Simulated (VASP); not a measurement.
# YS (Fm-3m) in VASP: further runs

Aim: see how the results for YS move with the level of theory and the settings. Levels: LDA, BLYP+D3(BJ), PBEsol. Tasks: relaxation of cell and atoms.

Program: VASP 6.6.1. These are calculated values, not measurements. Logs are shortened: lines on timing, memory, paths and dates and some standing lists are left out, and cuts for length are marked.

### 1 The cell of the first run

It takes space group Fm-3m (No. 225, cubic). Conventional cell: a = 5.487 Å, b = 5.487 Å, c = 5.487 Å, α = 90.00°, β = 90.00°, γ = 90.00°. Within 3.6 Å of Y (site symmetry m-3m) lie 6 S at 2.74 Å. Within 3.6 Å of S (site symmetry m-3m) lie 6 Y at 2.74 Å.

### 2 Relaxation of cell and atoms, LDA

INCAR reads:

```
PREC = Accurate
ENCUT = 600
EDIFF = 1E-6
ISMEAR = -1
SIGMA = 0.1
LREAL = F
LASPH = T
NELM = 60
ALGO = Normal
ISIF = 3
LWAVE = F
LCHARG = F
GGA = CA
IBRION = 2
NSW = 80
EDIFFG = -0.05
```

KPOINTS reads:

```
Automatic mesh
0
Gamma
  7 7 7
```

POSCAR reads:

```
YS
1.0
    0.0000000000      2.7436500000      2.7436500000
    2.7436500000      0.0000000000      2.7436500000
    2.7436500000      2.7436500000      0.0000000000
Y S
1 1
Direct
    0.5000000000      0.5000000000      0.5000000000
    0.0000000000      0.0000000000      0.0000000000
```

Potentials or basis: VASP PAW LDA potentials, release 64 (Y_sv, S).

Launch:

```
$ cat potpaw_LDA.64/Y_sv/POTCAR potpaw_LDA.64/S/POTCAR > POTCAR
$ mpirun -np 1 vasp_std > vasp.out
```

OUTCAR:

```text
PREC = Accurate
   ENCUT = 600
   EDIFF = 1E-6
   ISMEAR = -1
   LREAL = F
   LASPH = T
   NELM = 60
   ISIF = 3
   GGA = CA
   IBRION = 2
   NSW = 80
   EDIFFG = -0.05

 ion  position               nearest neighbor table
   1  0.500  0.500  0.500-   2 2.74   2 2.74   2 2.74   2 2.74   2 2.74   2 2.74
   2  0.000  0.000  0.000-   1 2.74   1 2.74   1 2.74   1 2.74   1 2.74   1 2.74

  LATTYP: Found a face centered cubic cell.
 ALAT       =     5.4873000000

  Lattice vectors:

 A1 = (   0.0000000000,   2.7436500000,   2.7436500000)
 A2 = (   2.7436500000,   0.0000000000,   2.7436500000)
 A3 = (   2.7436500000,   2.7436500000,   0.0000000000)

Analysis of symmetry for initial positions (statically):
=====================================================================
 Subroutine PRICEL returns:
 Original cell was already a primitive cell.

 Routine SETGRP: Setting up the symmetry group for a
 face centered cubic supercell.

 Subroutine GETGRP returns: Found 48 space group operations
 (whereof 48 operations were pure point group operations)
 out of a pool of 48 trial point group operations.

The static configuration has the point symmetry O_h .

Analysis of symmetry for dynamics (positions and initial velocities):
=====================================================================
 Subroutine PRICEL returns:
 Original cell was already a primitive cell.

 Routine SETGRP: Setting up the symmetry group for a
 face centered cubic supercell.

 Subroutine GETGRP returns: Found 48 space group operations
 (whereof 48 operations were pure point group operations)
 out of a pool of 48 trial point group operations.

The dynamic configuration has the point symmetry O_h .

 Subroutine INISYM returns: Found 48 space group operations
 (whereof 48 operations are pure point group operations),
 and found     1 'primitive' translations

----------------------------------------------------------------------------------------

                                     Primitive cell

  volume of cell :      41.3063

  direct lattice vectors                    reciprocal lattice vectors
     0.000000000  2.743650000  2.743650000    -0.182238988  0.182238988  0.182238988
     2.743650000  0.000000000  2.743650000     0.182238988 -0.182238988  0.182238988
     2.743650000  2.743650000  0.000000000     0.182238988  0.182238988 -0.182238988

  length of vectors
     3.880107040  3.880107040  3.880107040     0.315647187  0.315647187  0.315647187

  position of ions in fractional coordinates (direct lattice)
[... 67 lines left out ...]
   ICHARG =      2    charge: 1-file 2-atom 10-const
   ISPIN  =      1    spin polarized calculation?
   LNONCOLLINEAR =      F non collinear calculations
   LSORBIT =      F    spin-orbit coupling
   LASPH  =      T    aspherical Exc in radial PAW
   ENCUT  =  600.0 eV  44.10 Ry    6.64 a.u.   7.75  7.75  7.75*2*pi/ulx,y,z
   NELM   =     60;   NELMIN=  2; NELMDL= -5     # of ELM steps
   EDIFF  = 0.1E-05   stopping-criterion for ELM
   LREAL  =      F    real-space projection
   EDIFFG = -.5E-01   stopping-criterion for IOM
   NSW    =     80    number of steps for IOM
   IBRION =      2    ionic relax: 0-MD 1-quasi-New 2-CG
   NFREE  =      1    steps in history (QN), initial steepest desc. (CG)
   ISIF   =      3    stress and relaxation
   ISYM   =      2    0-nonsym 1-usesym 2-fastsym
   POTIM  = 0.5000    time-step for ionic-motion
   TEBEG  =    0.0;   TEEND  =   0.0 temperature during run
   PSTRESS=    0.0 pullay stress
   NELECT =      17.0000    total number of electrons
   NUPDOWN=      -1.0000    fix difference up-down
   EMIN   =  10.00;   EMAX   =-10.00  energy-range for DOS
   EFERMI =   0.00;   METHOD = LEGACY
   ISMEAR =    -1;   SIGMA  =   0.10  broadening in eV -4-tet -1-fermi 0-gaus
   EFERMI_NEDOS =   21; number of points for ismear=-14 and -15
   IALGO  =     38    algorithm
   IMIX   =      4    mixing-type and parameters
     AMIX     =   0.40;   BMIX     =  1.00
     AMIX_MAG =   1.60;   BMIX_MAG =  1.00
  volume/ion in A,a.u.               =      20.65       139.37
  Fermi-wavevector in a.u.,A,eV,Ry     =   1.217734  2.301184 20.175754  1.482876
  Thomas-Fermi vector in A             =   2.353044
   LORBIT       =      0    0 simple, 1 ext, 2 COOP (PROOUT), +10 PAW based schemes
   GGA     = CA    functional components
   LHFCALC =     F    Hartree Fock is set to
   AEXX    =    0.0000 exact exchange contribution
   IVDW    =     0    specifies the selected vdW correction
   LEPSILON=     F    determine dielectric tensor
   LRPA    =     F    only Hartree local field effects (RPA)
 conjugate gradient relaxation of ions
 non-spin polarized calculation
  energy-cutoff  :      600.00
  volume of cell :       41.31
 maximum number of plane-waves:      1411
   NGX = 15   NGY = 15   NGZ = 15

--------------------------------------- Ionic step        1  -------------------------------------------

 number of electron      17.0000000 magnetization

 Free energy of the ion-electron system (eV)
  ---------------------------------------------------
  ext. energy  EPLUGINS =         0.00000000
  ---------------------------------------------------
  free energy    TOTEN  =       -16.03240183 eV

  energy without entropy =      -16.00038336  energy(sigma->0) =      -16.01639260

------------------------ aborting loop because EDIFF is reached ----------------------------------------

  FORCE on cell =-STRESS in cart. coord.  units (eV):
  Direction    XX          YY          ZZ          XY          YZ          ZX
  --------------------------------------------------------------------------------------
  -------------------------------------------------------------------------------------
  Total       -0.9623603     -0.9623603     -0.9623603     -0.0000000      0.0000000     -0.0000000
  in kB      -37.3277803    -37.3277803    -37.3277803     -0.0000000      0.0000000     -0.0000000
  external PRESSURE =     -37.3277803 kB  Pullay stress =       0.0000000 kB
[... 59 lines left out ...]
--------------------------------------- Ionic step        3  -------------------------------------------

 number of electron      17.0000002 magnetization

 Free energy of the ion-electron system (eV)
  ---------------------------------------------------
  ext. energy  EPLUGINS =         0.00000000
  ---------------------------------------------------
  free energy    TOTEN  =       -16.05030365 eV

  energy without entropy =      -16.01949769  energy(sigma->0) =      -16.03490067

 E-fermi :   7.0323     XC(G=0): -10.9502

 val. band max:        6.9385030560   @ k =   0.1429   0.0000   0.0000
 cond. band min:       7.1236483444   @ k =   0.1429   0.0000   0.0000
 fundamental gap:      0.1851452885
 Fermi energy:         7.0323473616

 k-point     1 :       0.0000    0.0000    0.0000
  band No.  band energies     occupation
      1     -36.0203      2.00000
      2     -16.0836      2.00000
      3     -16.0836      2.00000
      4     -16.0836      2.00000
      5      -8.1770      2.00000
      6       3.6129      2.00000
      7       3.6129      2.00000
      8       3.6129      2.00000
      9       6.7106      1.92295
     10       6.7106      1.92295
     11       6.7106      1.92295
     12       7.5929      0.00733
[... 312 lines left out ...]
  FREE ENERGIE OF THE ION-ELECTRON SYSTEM (eV)
  ---------------------------------------------------
  free  energy   TOTEN  =       -16.0503036522 eV

  energy  without entropy=      -16.0194976877  energy(sigma->0) =      -16.03490067

 reached required accuracy - stopping structural energy minimisation
```

OSZICAR:

```text
N       E                     dE             d eps       ncg     rms          rms(c)
DAV:   1     0.671857769847E+02    0.67186E+02   -0.89843E+03   480   0.142E+03
DAV:   2    -0.124225151510E+02   -0.79608E+02   -0.74388E+02   600   0.275E+02
DAV:   3    -0.166920205362E+02   -0.42695E+01   -0.42375E+01   720   0.506E+01
[... 25 lines left out ...]
DAV:   4    -0.160485088803E+02   -0.25071E-02   -0.56503E-03   572   0.633E-01    0.626E-01
DAV:   5    -0.160502026460E+02   -0.16938E-02   -0.49872E-03   788   0.265E-01    0.893E-02
DAV:   6    -0.160502324646E+02   -0.29819E-04   -0.71126E-05   524   0.647E-02    0.694E-02
DAV:   7    -0.160503040313E+02   -0.71567E-04   -0.72029E-05   912   0.653E-02    0.206E-02
DAV:   8    -0.160503036522E+02    0.37910E-06   -0.21415E-06   420   0.117E-02
   3 F= -.16050304E+02 E0= -.16034901E+02  d E =-.179018E-01
```

Wall time 19 s (1 thread of AMD EPYC 9R45 (Zen 5), shared host); peak memory 0.15 GiB.

What came out:

* Free energy: -16.0503 eV
* Relaxed volume: 19.91 Å³/atom
* Relaxed cell: a = 3.833 Å, b = 3.833 Å, c = 3.833 Å, α = 60.00°, β = 60.00°, γ = 60.00°
* Space group after relaxing (to 0.1 Å): Fm-3m (No. 225)
* Energy gained by relaxing: 9.0 meV/atom
* Ionic steps: 3
* Pressure after relaxing: 0.0 GPa
* Band gap on the k mesh: zero (an odd number of electrons rules out a gap without spin polarisation)

The path:
```tsv
step	energy change (eV)	largest force (eV/Å)	pressure (GPa)	volume (Å³)
1	0.0000	0.0000	-3.73	41.31
2	-0.0020	0.0000	3.97	38.50
3	-0.0179	0.0000	-0.03	39.82
```

Final structure:
```
CELL_PARAMETERS angstrom
0.00000 2.71042 2.71042
2.71042 0.00000 2.71042
2.71042 2.71042 0.00000
ATOMIC_POSITIONS crystal
Y 0.50000 0.50000 0.50000
S 0.00000 0.00000 0.00000
```

Levels at points of the mesh, in eV from the Fermi level:
```csv
k point,band 6,band 7,band 8,band 9,band 10,band 11,band 12
"(0.00, 0.00, 0.00)",-3.42,-3.42,-3.42,-0.32,-0.32,-0.32,0.56
```

### 3 Relaxation of cell and atoms, BLYP+D3(BJ)

INCAR reads:

```
SYSTEM = YS
PREC = Accurate
ENCUT = 600
EDIFF = 1E-6
ISMEAR = -1
SIGMA = 0.1
LREAL = .False.
LASPH = .True.
NELM = 60
ALGO = Normal
ISIF = 3
LWAVE = .False.
LCHARG = .False.
GGA = B5
ALDAX = 1.0
AGGAX = 1.0
AGGAC = 1.0
ALDAC = 0.0
IVDW = 12
VDW_S6 = 1.0
VDW_S8 = 2.6996
VDW_A1 = 0.4298
VDW_A2 = 4.2359
IBRION = 2
NSW = 80
EDIFFG = -0.05
```

KPOINTS reads:

```
regular mesh
0
Gamma
  7 7 7
  0 0 0
```

POSCAR is that of step 2.

Potentials or basis: VASP PAW PBE potentials, release 64 (Y_sv, S).

Launch:

```
$ cat potpaw_PBE.64/Y_sv/POTCAR potpaw_PBE.64/S/POTCAR > POTCAR
$ mpirun -np 1 vasp_std > vasp.out
```

Run time: 55 s. Hardware: 1 thread of AMD EPYC 9R45 (Zen 5), shared host; peak memory 0.17 GiB.

It converged, with:

| Item | Value |
| --- | --- |
| Free energy | -15.0273 eV |
| Relaxed volume | 20.54 Å³/atom |
| Relaxed cell | a = 3.873 Å, b = 3.873 Å, c = 3.873 Å, α = 60.00°, β = 60.00°, γ = 60.00° |
| Space group after relaxing (to 0.1 Å) | Fm-3m (No. 225) |
| Energy gained by relaxing | 0.2 meV/atom |
| Ionic steps | 3 |
| Pressure after relaxing | 0.0 GPa |
| Band gap on the k mesh | zero (an odd number of electrons rules out a gap without spin polarisation) |
| Dispersion energy per atom | -0.957 eV |

Step by step:
| step | energy change (eV) | largest force (eV/Å) | pressure (GPa) | volume (Å³) |
| --- | --- | --- | --- | --- |
| 1 | 0.0000 | 0.0000 | -0.60 | 41.31 |
| 2 | 0.0000 | 0.0000 | 0.55 | 40.84 |
| 3 | -0.0004 | 0.0000 | -0.01 | 41.07 |

Final structure:
```
Y S
1.0
     0.00000    2.73842    2.73842
     2.73842    0.00000    2.73842
     2.73842    2.73842    0.00000
Y S
1 1
Direct
  0.50000 0.50000 0.50000
  0.00000 0.00000 0.00000
```

Levels at points of the mesh, in eV from the Fermi level:
| k point | band 6 | band 7 | band 8 | band 9 | band 10 | band 11 | band 12 |
| --- | --- | --- | --- | --- | --- | --- | --- |
| (0.00, 0.00, 0.00) | -3.64 | -3.64 | -3.64 | -0.31 | -0.31 | -0.31 | 0.49 |

Caveat: the PAW data sets were made with another functional, which shifts forces and pressure a little.

### 4 Relaxation of cell and atoms, PBEsol

INCAR reads:

```
SYSTEM = YS
PREC = Accurate
ENCUT = 600
EDIFF = 1E-6
ISMEAR = -1
SIGMA = 0.1
LREAL = .FALSE.
LASPH = .TRUE.
NELM = 100
ALGO = Normal
ISIF = 3
LWAVE = .FALSE.
LCHARG = .FALSE.
GGA = PS
IBRION = 2
NSW = 80
EDIFFG = -0.05
```

KPOINTS reads:

```
regular mesh
0
G
  7 7 7
  0 0 0
```

POSCAR is that of step 3.

Launch:

```
$ cat potpaw_PBE.64/Y_sv/POTCAR potpaw_PBE.64/S/POTCAR > POTCAR
$ mpirun -np 1 vasp_std > vasp.out
```

Run time: 22 s. Hardware: 1 thread of AMD EPYC 9R45 (Zen 5), shared host; peak memory 0.17 GiB.

It converged, with:

- Free energy: -15.4805 eV
- Relaxed volume: 20.36 Å³/atom
- Relaxed cell: a = 3.862 Å, b = 3.862 Å, c = 3.862 Å, α = 60.00°, β = 60.00°, γ = 60.00°
- Space group after relaxing (to 0.1 Å): Fm-3m (No. 225)
- Energy gained by relaxing: 1.3 meV/atom
- Ionic steps: 3
- Pressure after relaxing: 0.0 GPa
- Band gap on the k mesh: zero (an odd number of electrons rules out a gap without spin polarisation)

Step by step:
```csv
step,energy change (eV),largest force (eV/Å),pressure (GPa),volume (Å³)
1,0.0000,0.0000,-1.43,41.31
2,-0.0005,0.0000,1.33,40.22
3,-0.0026,0.0000,-0.01,40.73
```

Final structure:
```
Y S
1.0
     0.00000    2.73075    2.73075
     2.73075    0.00000    2.73075
     2.73075    2.73075    0.00000
Y S
1 1
Direct
  0.50000 0.50000 0.50000
  0.00000 0.00000 0.00000
```

Levels at points of the mesh, in eV from the Fermi level:
```tsv
k point	band 7	band 8	band 9	band 10	band 11	band 12
(0.00, 0.00, 0.00)	-3.47	-3.47	-0.29	-0.29	-0.29	0.57
```

Caveat: the PAW data sets were made with another functional, which shifts forces and pressure a little.

### 5 Overview

```csv
level,potentials or basis,gap on the mesh (eV),pressure (GPa),relaxed volume (Å³/atom)
LDA,"VASP PAW LDA potentials, release 64 (Y_sv, S)",none,0.0,19.91
BLYP+D3(BJ),"VASP PAW PBE potentials, release 64 (Y_sv, S)",none,0.0,20.54
PBEsol,"VASP PAW PBE potentials, release 64 (Y_sv, S)",none,0.0,20.36
```

Alike in all rows: task relaxation of cell and atoms; no spin polarisation; cell relaxed; k mesh 7 × 7 × 7; cutoff (eV) 600; smearing fermi-dirac 0.1 eV.

Caveats: the PAW data sets were made with another functional, which shifts forces and pressure a little (at least some runs).

Absolute energies hang on the potentials; compare differences alone.

The gap in the log of VASP goes by the Fermi energy; the results here count the filled bands.